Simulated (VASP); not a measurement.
# Si (P6/mmm) in VASP: a series of runs, part 2 of 2

VASP 6.6.1. The steps go on from the part before.

### Step 4. Single point, PBEsol

INCAR

```
PREC = Accurate ; ENCUT = 520
EDIFF = 1E-6 ; ISMEAR = -1
SIGMA = 0.05 ; LREAL = False
LASPH = True ; NELM = 60
ALGO = Normal ; ISIF = 2
LWAVE = False ; LCHARG = True
GGA = PS ; LELF = True
LVHAR = True ; NBANDS = 8
```

KPOINTS

```
Automatic mesh
0
Gamma
  6 6 6
```

POSCAR

```
Si
1.0
    2.5270000000      0.0000000000      0.0000000000
   -1.2635000000      2.1884500000      0.0000000000
    0.0000000000      0.0000000000      2.3730000000
Si
1
Direct
    0.0000000000      0.0000000000      0.0000000000
```

Potentials or basis: VASP PAW PBE potentials, release 64 (Si).

Started as:

```bash
$ cat potpaw_PBE.64/Si/POTCAR > POTCAR
$ mpirun -np 1 vasp_std > vasp.out
```

OUTCAR:

```text
PREC = Accurate
   ENCUT = 520
   EDIFF = 1E-6
   ISMEAR = -1
   LREAL = False
   LASPH = True
   NELM = 60
   ISIF = 2
   GGA = PS

 ion  position               nearest neighbor table
   1  0.000  0.000  0.000-

  LATTYP: Found a hexagonal cell.
 ALAT       =     2.5270000000
 C/A-ratio  =     0.9390581717

  Lattice vectors:

 A1 = (   2.5270000000,   0.0000000000,   0.0000000000)
 A2 = (  -1.2635000000,   2.1884500000,   0.0000000000)
 A3 = (   0.0000000000,   0.0000000000,   2.3730000000)

Analysis of symmetry for initial positions (statically):
=====================================================================
 Subroutine PRICEL returns:
 Original cell was already a primitive cell.

 Routine SETGRP: Setting up the symmetry group for a
 hexagonal supercell.

 Subroutine GETGRP returns: Found 24 space group operations
 (whereof 24 operations were pure point group operations)
 out of a pool of 24 trial point group operations.

[... 153 lines left out ...]
  ---------------------------------------------------
  ext. energy  EPLUGINS =         0.00000000
  ---------------------------------------------------
  free energy    TOTEN  =        -5.43669390 eV

  energy without entropy =       -5.42738707  energy(sigma->0) =       -5.43204048

 E-fermi :  11.8259     XC(G=0): -11.5866

 val. band max:       11.2852971672   @ k =   0.3333   0.1667   0.0000
 cond. band min:      11.8342302275   @ k =   0.3333   0.1667   0.1667
 fundamental gap:      0.5489330602
 Fermi energy:        11.8259147913

 k-point     1 :       0.0000    0.0000    0.0000
  band No.  band energies     occupation
      1      -4.0249      2.00000
      2      18.7710      0.00000
      3      20.0269      0.00000
      4      22.7241      0.00000
      5      22.7241      0.00000
      6      23.8489      0.00000
      7      23.8489      0.00000
      8      29.4519      0.00000
[... 243 lines left out ...]
 k-point    24 :       0.3333    0.0000    0.5000
  band No.  band energies     occupation
      1       4.7570      2.00000
      2       6.1818      2.00000
      3      14.2643      0.00000
      4      16.2152      0.00000
      5      21.7123      0.00000
      6      24.7290      0.00000
      7      25.4743      0.00000
      8      28.7035      0.00000

 [... further k-points ...]
[... 5 lines left out ...]
  --------------------------------------------------------------------------------------
  -------------------------------------------------------------------------------------
  Total        1.6885254      1.6885313      0.8990989      0.0000000     -0.0000000      0.0000000
  in kB      206.1477389    206.1484557    109.7686834      0.0000000     -0.0000000      0.0000000
  external PRESSURE =     174.0216260 kB  Pullay stress =       0.0000000 kB

 VOLUME and BASIS-vectors are now :
 -----------------------------------------------------------------------------
  energy-cutoff  :      520.00
  volume of cell :       13.12
      direct lattice vectors                 reciprocal lattice vectors
     2.527000000  0.000000000  0.000000000     0.395726157  0.228472206  0.000000000
    -1.263500000  2.188450000  0.000000000     0.000000000  0.456944413  0.000000000
     0.000000000  0.000000000  2.373000000     0.000000000  0.000000000  0.421407501

 POSITION                                       TOTAL-FORCE (eV/Angst)
 -----------------------------------------------------------------------------------
      0.00000      0.00000      0.00000        -0.000000      0.000000      0.000000
 -----------------------------------------------------------------------------------
    total drift:                                0.000000      0.000000     -0.000000

  FREE ENERGIE OF THE ION-ELECTRON SYSTEM (eV)
  ---------------------------------------------------
  free  energy   TOTEN  =        -5.4366939033 eV

  energy  without entropy=       -5.4273870655  energy(sigma->0) =       -5.43204048
```

It took 2 s on 1 thread of AMD EPYC 7R13 (Zen 3), shared host; peak memory 0.08 GiB.

What came out:

| Item | Value |
| --- | --- |
| Free energy | -5.4367 eV |
| Pressure | 17.4 GPa |
| Band gap on the k mesh | zero (bands 2 and 3 overlap by 12.80 eV) |

Levels at points of the mesh, in eV from the Fermi level:
```tsv
k point	band 1	band 2	band 3	band 4	band 5	band 6	band 7
(0.00, 0.00, 0.00)	-15.85	6.95	8.20	10.90	10.90	12.02	12.02
(0.50, 0.00, 0.00)	-8.62	-8.24	4.99	5.92	13.83	15.23	17.79
(0.00, 0.00, 0.50)	-10.32	-8.71	15.08	15.08	15.18	15.18	16.66
(0.50, 0.00, 0.50)	-3.85	-3.00	-2.15	0.24	9.24	12.15	12.96
```

Caveat: the k points lie up to 0.48 Å⁻¹ apart, too coarse for converged energies and pressures of a metal; the PAW data sets were made with another functional, which shifts forces and pressure a little.

### Step 5. Single point, PBEsol

INCAR

```
  ALGO = Normal
  EDIFF = 1E-6
  ENCUT = 520
  GGA = PS
  ISIF = 2
  ISMEAR = -1
  LASPH = True
  LCHARG = False
  LREAL = False
  LWAVE = False
  NBANDS = 8
  NELM = 100
  PREC = Accurate
  SIGMA = 0.05
```

KPOINTS

```
k-points
0
Gamma
  8 8 7
```

POSCAR is that of step 4.

Potentials or basis: VASP PAW PBE potentials, release 64 (Si).

Started as:

```bash
$ cat potpaw_PBE.64/Si/POTCAR > POTCAR
$ mpirun -np 1 vasp_std > vasp.out
```

OUTCAR:

```text
EDIFF = 1E-6
   ENCUT = 520
   GGA = PS
   ISIF = 2
   ISMEAR = -1
   LASPH = True
   LREAL = False
   NELM = 100
   PREC = Accurate

 ion  position               nearest neighbor table
   1  0.000  0.000  0.000-

  LATTYP: Found a hexagonal cell.
 ALAT       =     2.5270000000
 C/A-ratio  =     0.9390581717

  Lattice vectors:

 A1 = (   2.5270000000,   0.0000000000,   0.0000000000)
 A2 = (  -1.2635000000,   2.1884500000,   0.0000000000)
 A3 = (   0.0000000000,   0.0000000000,   2.3730000000)

[... 434 lines left out ...]
      1       2.1910      2.00000
      2       9.0978      2.00000
      3      12.9967      0.00000
      4      18.9290      0.00000
      5      19.1987      0.00000
      6      23.1609      0.00000
      7      28.8954      0.00000
      8      33.1586      0.00000

 [... further k-points ...]
[... 5 lines left out ...]
  --------------------------------------------------------------------------------------
  -------------------------------------------------------------------------------------
  Total        1.3619197      1.3619245      1.1908401      0.0000000     -0.0000000      0.0000000
  in kB      166.2732863    166.2738644    145.3866171      0.0000000     -0.0000000      0.0000000
  external PRESSURE =     159.3112559 kB  Pullay stress =       0.0000000 kB

 VOLUME and BASIS-vectors are now :
 -----------------------------------------------------------------------------
  energy-cutoff  :      520.00
  volume of cell :       13.12
      direct lattice vectors                 reciprocal lattice vectors
     2.527000000  0.000000000  0.000000000     0.395726157  0.228472206  0.000000000
    -1.263500000  2.188450000  0.000000000     0.000000000  0.456944413  0.000000000
     0.000000000  0.000000000  2.373000000     0.000000000  0.000000000  0.421407501

 POSITION                                       TOTAL-FORCE (eV/Angst)
 -----------------------------------------------------------------------------------
      0.00000      0.00000      0.00000         0.000000      0.000000      0.000000
 -----------------------------------------------------------------------------------
    total drift:                               -0.000000     -0.000000     -0.000000

  FREE ENERGIE OF THE ION-ELECTRON SYSTEM (eV)
  ---------------------------------------------------
  free  energy   TOTEN  =        -5.4866161262 eV

  energy  without entropy=       -5.4839467023  energy(sigma->0) =       -5.48528141
```

OSZICAR:

```text
N       E                     dE             d eps       ncg     rms          rms(c)
DAV:   1    -0.245416900831E+01   -0.24542E+01   -0.20040E+03   680   0.386E+02
DAV:   2    -0.549516612834E+01   -0.30410E+01   -0.29405E+01   984   0.332E+01
DAV:   3    -0.550977740017E+01   -0.14611E-01   -0.14609E-01   680   0.248E+00
DAV:   4    -0.550979249001E+01   -0.15090E-04   -0.15091E-04  1080   0.831E-02
DAV:   5    -0.550979249601E+01   -0.59982E-08   -0.58648E-08   664   0.780E-04    0.378E+00
DAV:   6    -0.549517899099E+01    0.14614E-01   -0.34928E-03   760   0.257E-01    0.215E+00
DAV:   7    -0.548670796612E+01    0.84710E-02   -0.65372E-03   736   0.367E-01    0.160E-01
DAV:   8    -0.548662238215E+01    0.85584E-04   -0.35711E-04   760   0.974E-02    0.283E-02
DAV:   9    -0.548661622606E+01    0.61561E-05   -0.17123E-05   888   0.245E-02    0.215E-02
DAV:  10    -0.548661612619E+01    0.99878E-07   -0.56487E-07   472   0.531E-03
   1 F= -.54866161E+01 E0= -.54852814E+01  d E =-.266942E-02
```

Wall time 2.4 s (1 thread of AMD EPYC 7R13 (Zen 3), shared host); peak memory 0.08 GiB.

What came out:

```yaml
Free_energy: -5.4866 eV
Pressure: 15.9 GPa
Band_gap_on_the_k_mesh: zero (bands 2 and 3 overlap by 10.45 eV)
```

Caveat: the k points lie up to 0.38 Å⁻¹ apart, too coarse for converged energies and pressures of a metal; the PAW data sets were made with another functional, which shifts forces and pressure a little.

### Step 6. Single point, PBEsol

INCAR

```
SYSTEM = Si
PREC     = Accurate       ! precision mode
ENCUT    = 520            ! plane-wave cutoff, eV
EDIFF    = 1E-7           ! SCF threshold, eV
ISMEAR   = -1             ! smearing method
SIGMA    = 0.05           ! smearing width, eV
LREAL    = .False.        ! projectors in reciprocal space
LASPH    = .True.         ! aspherical terms in the spheres
NELM     = 80             ! most SCF steps
ALGO     = Normal         ! electronic algorithm
ISIF     = 2              ! what is computed and relaxed
LWAVE    = .False.        ! write WAVECAR
LCHARG   = .True.         ! write CHGCAR
GGA      = PS             ! functional
LELF     = .True.         ! ELF
LVHAR    = .True.       
NBANDS   = 8              ! bands
```

KPOINTS

```
regular mesh
0
Gamma
  9 9 9
  0 0 0
```

POSCAR is that of step 5.

Potentials or basis: VASP PAW PBE potentials, release 64 (Si).

Started as:

```bash
$ cat potpaw_PBE.64/Si/POTCAR > POTCAR
$ mpirun -np 1 vasp_std > vasp.out
```

Wall time 3.8 s (1 thread of AMD EPYC 7R13 (Zen 3), shared host); peak memory 0.09 GiB.

It converged, with:

- Free energy: -5.4516 eV
- Pressure: 18.4 GPa
- Band gap on the k mesh: zero (bands 2 and 3 overlap by 12.80 eV)

Stress tensor (GPa, compression positive):
```
17.98  0.00  0.00
 0.00 17.98  0.00
 0.00  0.00 19.10
```

Levels at points of the mesh, in eV from the Fermi level:
```tsv
k point	band 1	band 2	band 3	band 4	band 5	band 6
(0.00, 0.00, 0.00)	-15.32	7.48	8.74	11.43	11.43	12.55
```

Caveat: the cell stands under pressure; the PAW data sets were made with another functional, which shifts forces and pressure a little.

### Step 7. The runs side by side

| k mesh | gap on the mesh (eV) | pressure (GPa) |
| --- | --- | --- |
| 4 × 4 × 4 | none | 22.2 |
| 5 × 5 × 5 | none | 21.4 |
| 6 × 6 × 6 | none | 17.4 |
| 8 × 8 × 7 | none | 15.9 |
| 9 × 9 × 9 | none | 18.4 |

Alike in all rows: task single point; level PBEsol; potentials or basis VASP PAW PBE potentials, release 64 (Si); no spin polarisation; cell as given; cutoff (eV) 520; smearing fermi-dirac 0.05 eV.

Caveats: some runs use coarse meshes; the PAW data sets were made with another functional, which shifts forces and pressure a little; the cell stands under pressure (at least some runs).

Total energies depend on the potentials used, so only differences within one code and one set of settings carry meaning.

The gap in the log of VASP goes by the Fermi energy; the results here count the filled bands.